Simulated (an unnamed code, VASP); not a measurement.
# Cross-check of MnPt3 between VASP and the unnamed code, part 2 of 2

Wanted: the spread between two codes on one cell, functional and k mesh.

VASP 6.6.1 and the unnamed code.

So far: Set-up; the unnamed code: relaxation of cell and atoms, r2SCAN.

## Step 3: VASP: relaxation of cell and atoms, r2SCAN

Level of this step: r2SCAN, spin-polarised from a ferromagnetic start (one magnetic atom a cell); plane waves and PAW (Mn_pv, Pt) (VASP).

The same cell, functional, mesh and smearing now go to VASP, with its own data sets and cutoff.

Lines of VASP's logs that name or quote its potential files are left out.

File INCAR:

```
SYSTEM = MnPt3
PREC = Accurate
ENCUT = 520
EDIFF = 1E-06
NELM = 100
ISMEAR = -1
SIGMA = 0.05
LREAL = .FALSE.
ALGO = Normal
METAGGA = R2SCAN
LASPH = .TRUE.
NBANDS = 32
ISPIN = 2
MAGMOM = 4 0 0 0
LMAXMIX = 4
LORBIT = 11
LWAVE = .FALSE.
LCHARG = .FALSE.
KPAR = 2
IBRION = 2
NSW = 60
ISIF = 3
EDIFFG = -0.01
```

File POSCAR:

```
MnPt3
1.0
    3.9000000000      0.0000000000      0.0000000000
    0.0000000000      3.9000000000      0.0000000000
    0.0000000000      0.0000000000      3.9000000000
Mn Pt
1 3
Direct
    0.0000000000      0.0000000000      0.0000000000
    0.0000000000      0.5000000000      0.5000000000
    0.5000000000      0.0000000000      0.5000000000
    0.5000000000      0.5000000000      0.0000000000
```

File KPOINTS:

```
Automatic mesh
0
Gamma
5 5 5
0 0 0
```

Potentials, in the order of the species: Mn_pv and Pt (PBE family, release 64).

Launch:

```bash
$ mpirun -np 2 vasp_std
```

Numbers of over 12 decimals in the logs are rounded to 6 here.

Log:

```text
[banner, memory and clock lines left out]
running    2 mpi-ranks, on    1 nodes
 distrk:  each k-point on    1 cores,    2 groups
 distr:  one band on    1 cores,    1 groups

 POSCAR found type information on POSCAR MnPt
 POSCAR found :  2 types and       4 ions
|                                                                             |
|               ----> ADVICE to this user running VASP <----                  |
|                                                                             |
|     You enforced a specific xc type in the INCAR file but a different       |
|     [... a line on the potential file left out ...]
|     I HOPE YOU KNOW WHAT YOU ARE DOING!                                     |
|                                                                             |

 LDA part: xc-table for (None), standard interpolation
 POSCAR, INCAR and KPOINTS ok, starting setup
 FFT: planning ... GRIDC
 FFT: planning ... GRID_SOFT
 FFT: planning ... GRID
 WAVECAR not read
 entering main loop
       N       E                     dE             d eps       ncg     rms          rms(c)
DAV:   1     0.226796706875E+03    0.22680E+03   -0.22608E+04  1280   0.147E+03
DAV:   2    -0.167708125946E+03   -0.39450E+03   -0.36942E+03  1368   0.392E+02
DAV:   3    -0.184077491610E+03   -0.16369E+02   -0.15894E+02  1488   0.860E+01
DAV:   4    -0.184281986233E+03   -0.20449E+00   -0.20442E+00  1488   0.949E+00
DAV:   5    -0.184286197525E+03   -0.42113E-02   -0.42112E-02  1496   0.144E+00    0.247E+01
DAV:   6    -0.173205685075E+03    0.11081E+02   -0.25687E+01  1296   0.508E+01    0.259E+01
DAV:   7    -0.171497647354E+03    0.17080E+01   -0.26014E+01  1432   0.520E+01    0.143E+01
DAV:   8    -0.171039014814E+03    0.45863E+00   -0.27814E+00  1488   0.114E+01    0.699E+00
DAV:   9    -0.171330620519E+03   -0.29161E+00   -0.36792E-01  1464   0.562E+00    0.396E+00
DAV:  10    -0.171323231313E+03    0.73892E-02   -0.71991E-02  1520   0.218E+00    0.226E+00
DAV:  11    -0.171355417389E+03   -0.32186E-01   -0.43402E-02  1424   0.223E+00    0.583E-01
DAV:  12    -0.171357165394E+03   -0.17480E-02   -0.22116E-03  1520   0.382E-01    0.288E-01
DAV:  13    -0.171357568254E+03   -0.40286E-03   -0.36035E-04  1448   0.141E-01    0.148E-01
DAV:  14    -0.171357644806E+03   -0.76552E-04   -0.16890E-04  1512   0.106E-01    0.563E-02
DAV:  15    -0.171357654451E+03   -0.96450E-05   -0.25551E-05  1560   0.418E-02    0.267E-02
DAV:  16    -0.171357643891E+03    0.10560E-04   -0.89505E-06  1416   0.335E-02    0.189E-02
DAV:  17    -0.171357640381E+03    0.35100E-05   -0.29404E-06  1296   0.244E-02    0.555E-03
DAV:  18    -0.171357641169E+03   -0.78822E-06   -0.82234E-07   824   0.883E-03
   1 F= -.17135764E+03 E0= -.17134109E+03  d E =-.171358E+03  mag=     4.8317
 curvature:   0.00 expect dE= 0.000E+00 dE for cont linesearch  0.000E+00
 trial: gam= 0.00000 g(F)=  0.000E+00 g(S)=  0.553E-01 ort = 0.000E+00 (trialstep = 0.100E+01)
 search vector abs. value=  0.553E-01
 bond charge predicted
       N       E                     dE             d eps       ncg     rms          rms(c)
DAV:   1    -0.172349232773E+03   -0.99159E+00   -0.17186E+01  1312   0.386E+01    0.859E+00
DAV:   2    -0.171316858380E+03    0.10324E+01   -0.23606E+00  1344   0.180E+01    0.746E+00
DAV:   3    -0.171331445746E+03   -0.14587E-01   -0.19061E-01  1304   0.386E+00    0.276E+00
DAV:   4    -0.171327829006E+03    0.36167E-02   -0.21923E-02  1480   0.144E+00    0.134E+00
DAV:   5    -0.171326988034E+03    0.84097E-03   -0.65205E-03  1384   0.531E-01    0.434E-01
DAV:   6    -0.171327803927E+03   -0.81589E-03   -0.10474E-03  1416   0.220E-01    0.894E-02
DAV:   7    -0.171327736239E+03    0.67687E-04   -0.80092E-05  1488   0.721E-02    0.387E-02
DAV:   8    -0.171327800224E+03   -0.63985E-04   -0.21020E-05  1448   0.491E-02    0.167E-02
DAV:   9    -0.171327792820E+03    0.74043E-05   -0.64823E-06  1400   0.335E-02    0.877E-03
DAV:  10    -0.171327788506E+03    0.43143E-05   -0.81446E-07   992   0.836E-03    0.256E-03
DAV:  11    -0.171327789530E+03   -0.10250E-05   -0.15875E-07   744   0.420E-03    0.113E-03
DAV:  12    -0.171327790521E+03   -0.99073E-06   -0.68635E-08   712   0.212E-03
   2 F= -.17132779E+03 E0= -.17131177E+03  d E =0.298506E-01  mag=     4.9594
 trial-energy change:    0.029851  1 .order    0.026534   -0.055287    0.108356
 step:   0.3118(harm=  0.3379)  dis= 0.00000  next Energy=  -171.366159 (dE=-0.852E-02)
 bond charge predicted
       N       E                     dE             d eps       ncg     rms          rms(c)
DAV:   1    -0.171855027238E+03   -0.52724E+00   -0.80561E+00  1312   0.258E+01    0.603E+00
DAV:   2    -0.171358930805E+03    0.49610E+00   -0.11333E+00  1344   0.125E+01    0.491E+00
DAV:   3    -0.171369616891E+03   -0.10686E-01   -0.15013E-01  1328   0.437E+00    0.207E+00
DAV:   4    -0.171366563338E+03    0.30536E-02   -0.23274E-02  1424   0.190E+00    0.800E-01
DAV:   5    -0.171366082065E+03    0.48127E-03   -0.24702E-03  1400   0.433E-01    0.441E-01
DAV:   6    -0.171365943728E+03    0.13834E-03   -0.11305E-03  1376   0.209E-01    0.103E-01
DAV:   7    -0.171366037624E+03   -0.93896E-04   -0.62926E-05  1448   0.615E-02    0.343E-02
DAV:   8    -0.171366016992E+03    0.20631E-04   -0.64064E-06  1432   0.176E-02    0.172E-02
DAV:   9    -0.171366026050E+03   -0.90574E-05   -0.31862E-06  1272   0.157E-02    0.484E-03
DAV:  10    -0.171366022316E+03    0.37340E-05   -0.43008E-07   736   0.768E-03    0.175E-03
DAV:  11    -0.171366021968E+03    0.34775E-06   -0.11698E-07   712   0.283E-03
   3 F= -.17136602E+03 E0= -.17134969E+03  d E =-.838080E-02  mag=     4.8706
 curvature:  -0.17 expect dE=-0.270E-05 dE for cont linesearch -0.270E-05
 trial: gam=-0.01671 g(F)=  0.108E-65 g(S)=  0.160E-04 ort = 0.940E-03 (trialstep = 0.862E+00)
 search vector abs. value=  0.472E-08
 reached required accuracy - stopping structural energy minimisation
```

Parts of OUTCAR (step 3):

```text
ion  position               nearest neighbor table
   1  0.000  0.000  0.000-   2 2.76   3 2.76   4 2.76   2 2.76   3 2.76   2 2.76   4 2.76   2 2.76
                             3 2.76   4 2.76   3 2.76   4 2.76
   2  0.000  0.500  0.500-   1 2.76   3 2.76   4 2.76   1 2.76   4 2.76   1 2.76   3 2.76   1 2.76
                             3 2.76   4 2.76   4 2.76   3 2.76
   3  0.500  0.000  0.500-   1 2.76   2 2.76   4 2.76   1 2.76   4 2.76   2 2.76   4 2.76   4 2.76
                             1 2.76   2 2.76   1 2.76   2 2.76
   4  0.500  0.500  0.000-   1 2.76   2 2.76   3 2.76   2 2.76   3 2.76   1 2.76   3 2.76   3 2.76
                             1 2.76   2 2.76   2 2.76   1 2.76

  LATTYP: Found a simple cubic cell.
 ALAT       =     3.9000000000

 Subroutine GETGRP returns: Found 48 space group operations
 (whereof 48 operations were pure point group operations)

The static configuration has the point symmetry O_h .

 Found     10 irreducible k-points:

   k-points           NKPTS =     10   k-points in BZ     NKDIM =     10   number of bands    NBANDS=     32

   dimension x,y,z NGX =    30 NGY =   30 NGZ =   30
   dimension x,y,z NGXF=    60 NGYF=   60 NGZF=   60

   ENCUT  =  520.0 eV  38.22 Ry    6.18 a.u.   7.25  7.25  7.25*2*pi/ulx,y,z

   NELECT =      43.0000    total number of electrons

 k-points in reciprocal lattice and weights: Automatic mesh
   0.00000000  0.00000000  0.00000000       0.008
   0.20000000  0.00000000  0.00000000       0.048
   0.40000000  0.00000000  0.00000000       0.048
   0.20000000  0.20000000  0.00000000       0.096
   0.40000000  0.20000000  0.00000000       0.192
   0.40000000  0.40000000  0.00000000       0.096
   0.20000000  0.20000000  0.20000000       0.064
   0.40000000  0.20000000  0.20000000       0.192
   0.40000000  0.40000000  0.20000000       0.192
   0.40000000  0.40000000  0.40000000       0.064

 average (electrostatic) potential at core
       1 -69.7350       2 -69.2407       3 -69.2407       4 -69.2407

 E-fermi :   9.9597

 spin component 1
 k-point     1 :       0.0000    0.0000    0.0000
  band No.  band energies     occupation
    ...
     16       9.3574      0.99999
     17       9.3574      0.99999
     18       9.3942      0.99999
     19       9.3942      0.99999
     20       9.3942      0.99999
     21      10.0488      0.14404
     22      10.5175      0.00001
     23      10.5175      0.00001
     24      10.5175      0.00001
     25      11.9285      0.00000
    ...

 k-point     2 :       0.2000    0.0000    0.0000
  band No.  band energies     occupation
    ...
     20       9.3807      0.99999
     21       9.4641      0.99995
     22       9.4641      0.99995
     23       9.6368      0.99843
     24       9.9047      0.75006
     25      10.5186      0.00001
     26      13.9217      0.00000
     27      13.9217      0.00000
     28      18.3446      0.00000
     29      18.6503      0.00000
    ...

 k-point     3 :       0.4000    0.0000    0.0000
  band No.  band energies     occupation
    ...
     20       8.3217      1.00000
     21       8.3217      1.00000
     22       8.4404      1.00000
     23       9.1987      1.00000
     24       9.3625      0.99999
     25      10.5205      0.00001
     26      16.6867      0.00000
     27      16.6867      0.00000
     28      17.9254      0.00000
     29      17.9437      0.00000
    ...

 k-point     4 :       0.2000    0.2000    0.0000
  band No.  band energies     occupation
    ...
     20       9.0349      1.00000
     21       9.1631      1.00000
     22       9.3100      1.00000
     23       9.3117      1.00000
     24       9.9564      0.51635
     25      11.6325      0.00000
     26      12.2373      0.00000
     27      15.2380      0.00000
     28      17.3997      0.00000
     29      20.0427      0.00000
    ...

 k-point     5 :       0.4000    0.2000    0.0000
  band No.  band energies     occupation
    ...
     21       8.3304      1.00000
     22       8.9713      1.00000
     23       9.0685      1.00000
     24       9.7741      0.97613
     25       9.8701      0.85696
     26      13.9290      0.00000
     27      15.7157      0.00000
     28      17.7140      0.00000
     29      19.3379      0.00000
     30      19.9876      0.00000
    ...

 k-point     6 :       0.4000    0.4000    0.0000
  band No.  band energies     occupation
    ...
     20       7.8315      1.00000
     21       8.1366      1.00000
     22       8.5651      1.00000
     23       8.7106      1.00000
     24       9.8358      0.92255
     25      11.0009      0.00000
     26      12.0271      0.00000
     27      13.3714      0.00000
     28      19.8751      0.00000
     29      19.9908      0.00000
    ...

  Total        0.0210173      0.0210173      0.0210173     -0.0000000     -0.0000000     -0.0000000
  in kB        0.5598246      0.5598246      0.5598246     -0.0000000     -0.0000000     -0.0000000
  external PRESSURE =       0.5598246 kB  Pullay stress =       0.0000000 kB

  energy-cutoff  :      520.00
  volume of cell :       60.15
      direct lattice vectors                 reciprocal lattice vectors
     3.918127066 -0.000000000 -0.000000000     0.255223984 -0.000000000  0.000000000
     0.000000000  3.918127066  0.000000000     0.000000000  0.255223984 -0.000000000
    -0.000000000  0.000000000  3.918127066     0.000000000 -0.000000000  0.255223984

 POSITION                                       TOTAL-FORCE (eV/Angst)
 -----------------------------------------------------------------------------------
      0.00000      0.00000      0.00000        -0.000000      0.000000      0.000000
     -0.00000      1.95906      1.95906         0.000000     -0.000000      0.000000
      1.95906     -0.00000      1.95906         0.000000     -0.000000      0.000000
      1.95906      1.95906      0.00000        -0.000000      0.000000      0.000000
 -----------------------------------------------------------------------------------
    total drift:                                0.000000      0.000000     -0.000000

  FREE ENERGIE OF THE ION-ELECTRON SYSTEM (eV)
  ---------------------------------------------------
  free  energy   TOTEN  =      -171.3660219678 eV

  energy  without entropy=     -171.3333621768  energy(sigma->0) =     -171.34969207

 reached required accuracy - stopping structural energy minimisation

 total charge
# of ion       s       p       d       tot
------------------------------------------
    1        0.298   6.233   4.923  11.455
    2        0.672   0.596   8.067   9.335
    3        0.672   0.596   8.067   9.335
    4        0.672   0.596   8.067   9.335
--------------------------------------------------
tot          2.316   8.020  29.123  39.459

 magnetization (x)
# of ion       s       p       d       tot
------------------------------------------
    1        0.024   0.035   4.042   4.100
    2       -0.018  -0.036   0.273   0.219
    3       -0.018  -0.036   0.273   0.219
    4       -0.018  -0.036   0.273   0.219
--------------------------------------------------
tot         -0.031  -0.072   4.862   4.758

[... 6 further parts left out ...]
```

CONTCAR:

```
MnPt3
   1.00000000000000
     3.9181270658922607   -0.0000000000000000   -0.0000000000000000
     0.0000000000000000    3.9181270658922607    0.0000000000000000
    -0.0000000000000000    0.0000000000000000    3.9181270658922607
  Mn              Pt
     1     3
Direct
     0.0000000000000000    0.0000000000000000    0.0000000000000000
     0.0000000000000000    0.5000000000000000    0.5000000000000000
     0.5000000000000000    0.0000000000000000    0.5000000000000000
     0.5000000000000000    0.5000000000000000    0.0000000000000000
```

SCAN-type functionals tend to overstate the moments of itinerant magnets.

## Step 4: Differences

Known differences besides the PAW data sets themselves: VASP keeps PBE cores, the unnamed code makes them for the functional; both relaxations stop at a tolerance, which leaves soft axes loose, and VASP keeps its plane-wave basis; the data sets hold 69 valence electrons in the unnamed code (default PAW (the set named soft_2) files) and 43 in VASP; the cutoff is 500 eV in the unnamed code and 520 eV in VASP; the unnamed code adds a Pulay correction to the stress that steers its cell, VASP none; site moments are counted in spheres of each program's own size. Total energies have different zeros and are not compared.

The two programs side by side:

```tsv
quantity	unnamed code	VASP	difference
volume (Å³)	60.04	60.15	-0.18 %
edge a after relaxation, in the typed setting (Å)	3.916	3.918	-0.06 %
total moment (μB)	4.89	4.87	+0.02
moment on Mn1 (μB)	4.12	4.10	+0.02
moment on Pt2 (μB)	0.26	0.22	+0.05
moment on Pt3 (μB)	0.26	0.22	+0.05
moment on Pt4 (μB)	0.26	0.22	+0.05
```

The walks stopped with 0.01 GPa left in the unnamed code and 0.06 GPa in VASP; each walk ends within a tolerance, so the volume difference is uncertain by about these residues over the bulk modulus, most in soft cells.

## Step 5: Results

```
difference in volume (relaxation of cell and atoms, r2SCAN) : -0.18 %
```

The difference in volume is -0.18 % (relaxation of cell and atoms, r2SCAN), within the 1.2 % picked in this series as the mark of a large difference, as far as the stopping tolerances let one tell. Differences of this kind measure data sets and numerical settings, not the functional's error against experiment.

[Lines on the potential files, build, host, timing and source positions are cut from VASP's logs without a mark.]

[Logs are printed without paths, hosts, clocks, repeated set-up lines and the standing remarks that a program may print on its own settings, such as how far it seeks lower states.]

[Hosts, paths, dates, database ids (printed as entryN), source tags and the programs' standing remarks are cut or masked in the printed files.]
